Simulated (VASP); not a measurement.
# Ce (P6_3/mmc) in VASP: a series of runs, part 2 of 2

VASP 6.6.1. The steps go on from the part before.

## Step 4: Relaxation of cell and atoms, LDA

File INCAR:

```
SYSTEM = Ce
ALGO = Fast
EDIFF = 1E-6
EDIFFG = -0.001
ENCUT = 600
IBRION = 2
ISIF = 3
ISMEAR = 1
LASPH = .True.
LCHARG = .False.
LREAL = .False.
LWAVE = .False.
NELM = 60
NSW = 80
PREC = Accurate
SIGMA = 0.2
```

File KPOINTS:

```
k-points
0
Gamma
  15 15 8
  0 0 0
```

File POSCAR:

```
Ce
1.0
    3.0241187959      0.0000000000      0.0000000000
   -1.5120593980      2.6189637013      0.0000000000
    0.0000000000      0.0000000000      5.6970915875
Ce
2
Direct
    0.3333333333      0.6666666667      0.2500000000
    0.6666666667      0.3333333333      0.7500000000
```

Command:

```
$ cat potpaw_LDA.64/Ce/POTCAR > POTCAR
$ mpirun -np 1 vasp_std > vasp.out
```

Wall time 26 min (1 thread of Intel Xeon Platinum 8559C (Emerald Rapids), shared host); peak memory 0.29 GiB.

The run converged. Its results:

```yaml
Free_energy: -13.6595 eV
Relaxed_volume: 22.39 Å³/atom
Relaxed_cell: a = 3.012 Å, b = 3.012 Å, c = 5.701 Å, α = 90.00°, β = 90.00°, γ = 120.00°
Space_group_after_relaxing_to_0.1_Å: P6_3/mmc (No. 194)
Energy_gained_by_relaxing: 0.3 meV/atom
Ionic_steps: 71
Pressure_after_relaxing: 0.0 GPa
Band_gap_on_the_k_mesh: zero (bands 12 and 13 overlap by 0.66 eV)
```

Step by step:
| step | energy change (eV) | largest force (eV/Å) | pressure (GPa) | volume (Å³) |
| --- | --- | --- | --- | --- |
| 1 | 0.0000 | 0.0000 | -0.41 | 45.12 |
| 3 | -0.0005 | 0.0000 | -0.08 | 44.77 |
| 5 | -0.0005 | 0.0000 | 0.02 | 44.76 |
| 7 | -0.0005 | 0.0000 | 0.04 | 44.78 |
| 9 | -0.0005 | 0.0000 | -0.09 | 44.77 |
| 11 | -0.0005 | 0.0000 | 0.06 | 44.76 |
| 13 | -0.0005 | 0.0000 | 0.04 | 44.76 |
| 15 | -0.0005 | 0.0000 | 0.04 | 44.77 |
| 17 | -0.0005 | 0.0000 | 0.04 | 44.77 |
| 19 | -0.0005 | 0.0000 | 0.04 | 44.77 |
| 21 | -0.0005 | 0.0000 | 0.04 | 44.77 |
| 23 | -0.0005 | 0.0000 | -0.08 | 44.79 |
| 25 | -0.0005 | 0.0000 | 0.03 | 44.78 |
| 27 | -0.0005 | 0.0000 | 0.02 | 44.78 |
| 29 | -0.0005 | 0.0000 | 0.01 | 44.78 |
| 31 | -0.0005 | 0.0000 | -0.01 | 44.78 |
| 33 | -0.0005 | 0.0000 | 0.02 | 44.79 |
| 35 | -0.0005 | 0.0000 | -0.04 | 44.80 |
| 37 | -0.0005 | 0.0000 | 0.01 | 44.79 |
| 39 | -0.0005 | 0.0000 | 0.01 | 44.79 |
| 41 | -0.0005 | 0.0000 | 0.00 | 44.79 |
| 43 | -0.0005 | 0.0000 | -0.01 | 44.79 |
| 45 | -0.0005 | 0.0000 | -0.01 | 44.79 |
| 47 | -0.0005 | 0.0000 | -0.01 | 44.79 |
| 49 | -0.0005 | 0.0000 | -0.01 | 44.79 |
| 51 | -0.0005 | 0.0000 | -0.01 | 44.79 |
| 53 | -0.0005 | 0.0000 | 0.00 | 44.79 |
| 55 | -0.0005 | 0.0000 | -0.02 | 44.79 |
| 57 | -0.0005 | 0.0000 | 0.03 | 44.78 |
| 59 | -0.0005 | 0.0000 | 0.04 | 44.77 |
| 61 | -0.0005 | 0.0000 | 0.04 | 44.77 |
| 63 | -0.0005 | 0.0000 | 0.01 | 44.77 |
| 65 | -0.0005 | 0.0000 | -0.04 | 44.78 |
| 67 | -0.0005 | 0.0000 | -0.04 | 44.78 |
| 69 | -0.0005 | 0.0000 | -0.01 | 44.78 |
| 71 | -0.0005 | 0.0000 | 0.00 | 44.78 |

Final structure:
```
Ce
1.0
     3.01171    0.00000    0.00000
    -1.50585    2.60821    0.00000
     0.00000    0.00000    5.70099
Ce
2
Direct
  0.33333 0.66667 0.25000
  0.66667 0.33333 0.75000
```

Levels at points of the mesh, in eV from the Fermi level:
| k point | band 10 | band 11 | band 12 | band 13 | band 14 | band 15 |
| --- | --- | --- | --- | --- | --- | --- |
| (0.00, 0.00, 0.00) | -1.46 | -0.41 | -0.03 | 0.13 | 0.47 | 0.69 |
| (0.00, 0.00, 0.50) | -0.95 | -0.25 | -0.25 | 0.58 | 0.58 | 0.72 |

Caveat: spin-orbit coupling is left out, which moves the levels of the heavy elements; semilocal functionals describe open f shells poorly, which spoils levels, moments and volumes. Zero-point motion and thermal expansion aren't in these numbers.

## Step 5: Relaxation of cell and atoms, LDA

This run uses another cell than the first one, of 23.05 Å³/atom.

File INCAR:

```
SYSTEM = Ce
PREC     = Accurate       ! precision mode
ENCUT    = 600            ! plane-wave cutoff, eV
EDIFF    = 1E-6           ! SCF threshold, eV
ISMEAR   = 0              ! smearing method
SIGMA    = 0.1            ! smearing width, eV
LREAL    = .FALSE.        ! projectors in reciprocal space
LASPH    = .TRUE.         ! aspherical terms in the spheres
NELM     = 80             ! most SCF steps
ALGO     = Fast           ! electronic algorithm
ISIF     = 3              ! what is computed and relaxed
LWAVE    = .FALSE.        ! write WAVECAR
LCHARG   = .FALSE.        ! write CHGCAR
IBRION   = 2              ! ionic algorithm
NSW      = 100            ! ionic steps
EDIFFG   = -0.005         ! ionic threshold
```

File KPOINTS:

```
regular mesh
0
G
  15 15 8
  0 0 0
```

File POSCAR:

```
Ce
1.0
    3.1245342187      0.0000000000      0.0000000000
   -1.5622671094      2.7059260084      0.0000000000
    0.0000000000      0.0000000000      5.4522918625
Ce
2
Direct
    0.3333333333      0.6666666667      0.2500000000
    0.6666666667      0.3333333333      0.7500000000
```

Command:

```
$ cat potpaw_LDA.64/Ce/POTCAR > POTCAR
$ mpirun -np 1 vasp_std > vasp.out
```

Wall time 23 min (1 thread of Intel Xeon Platinum 8559C (Emerald Rapids), shared host); peak memory 0.3 GiB.

It converged, with:

```
Free energy                           : -13.6731 eV
Relaxed volume                        : 22.42 Å³/atom
Relaxed cell                          : a = 3.019 Å, b = 3.019 Å, c = 5.682 Å, α = 90.00°, β = 90.00°, γ = 120.00°
Space group after relaxing (to 0.1 Å) : P6_3/mmc (No. 194)
Energy gained by relaxing             : 11.9 meV/atom
Ionic steps                           : 14
Pressure after relaxing               : 0.0 GPa
Band gap on the k mesh                : zero (bands 12 and 13 overlap by 0.66 eV)
```

The path:
| step | energy change (eV) | largest force (eV/Å) | pressure (GPa) | volume (Å³) |
| --- | --- | --- | --- | --- |
| 1 | 0.0000 | 0.0000 | -1.03 | 46.10 |
| 2 | -0.0116 | 0.0000 | -0.12 | 45.11 |
| 3 | -0.0155 | 0.0000 | 0.87 | 44.22 |
| 4 | -0.0224 | 0.0000 | 0.29 | 44.57 |
| 5 | -0.0238 | 0.0000 | -0.01 | 44.84 |
| 6 | -0.0238 | 0.0000 | 0.07 | 44.82 |
| 7 | -0.0238 | 0.0000 | -0.07 | 44.90 |
| 8 | -0.0238 | 0.0000 | -0.11 | 44.86 |
| 9 | -0.0238 | 0.0000 | 0.14 | 44.84 |
| 10 | -0.0238 | 0.0000 | -0.08 | 44.85 |
| 11 | -0.0238 | 0.0000 | -0.04 | 44.84 |
| 12 | -0.0238 | 0.0000 | 0.05 | 44.84 |
| 13 | -0.0238 | 0.0000 | -0.04 | 44.84 |
| 14 | -0.0238 | 0.0000 | -0.01 | 44.84 |

Final structure:
```xyz
2
Lattice="3.0187 0.0000 0.0000 -1.5094 2.6143 0.0000 0.0000 0.0000 5.6818" Properties=species:S:1:pos:R:3 pbc="T T T"
Ce    0.0000    1.7429    1.4205
Ce    1.5094    0.8714    4.2614
```

Levels at points of the mesh, in eV from the Fermi level:
| k point | band 8 | band 9 | band 10 | band 11 | band 12 | band 13 | band 14 | band 15 | band 16 |
| --- | --- | --- | --- | --- | --- | --- | --- | --- | --- |
| (0.00, 0.00, 0.00) | -14.63 | -2.22 | -1.50 | -0.40 | -0.02 | 0.13 | 0.50 | 0.69 | 0.69 |
| (0.00, 0.00, 0.50) | -14.77 | -0.98 | -0.98 | -0.24 | -0.24 | 0.58 | 0.58 | 0.71 | 0.71 |

Caveat: spin-orbit coupling is left out, which moves the levels of the heavy elements; semilocal functionals describe open f shells poorly, which spoils levels, moments and volumes. Spin polarisation is off, so any magnetic state and its effect on volume and gap are missing.

## Step 6: The runs side by side

```tsv
task	cell	cutoff (eV)	smearing	gap on the mesh (eV)	pressure (GPa)	relaxed volume (Å³/atom)
single point	a = 3.024, b = 3.024, c = 5.697 Å, angles 90.0, 90.0, 120.0°, 2 atoms	520	gaussian 0.1 eV	none	-0.6	-
single point	a = 3.020, b = 3.020, c = 5.709 Å, angles 90.0, 90.0, 120.0°, 2 atoms	520	methfessel-paxton 0.2 eV	none	-0.6	-
relaxation of cell and atoms	relaxed from a = 3.024, b = 3.024, c = 5.697 Å, angles 90.0, 90.0, 120.0°, 2 atoms	600	methfessel-paxton 0.2 eV	none	0.0	22.39
relaxation of cell and atoms	relaxed from a = 3.125, b = 3.125, c = 5.452 Å, angles 90.0, 90.0, 120.0°, 2 atoms	600	gaussian 0.1 eV	none	0.0	22.42
```

Alike in all rows: level LDA; potentials or basis VASP PAW LDA potentials, release 64 (Ce); no spin polarisation; k mesh 15 × 15 × 8.

Caveats: spin-orbit coupling is left out, which moves the levels of the heavy elements; semilocal functionals describe open f shells poorly, which spoils levels, moments and volumes.

Absolute energies hang on the potentials; compare differences alone.
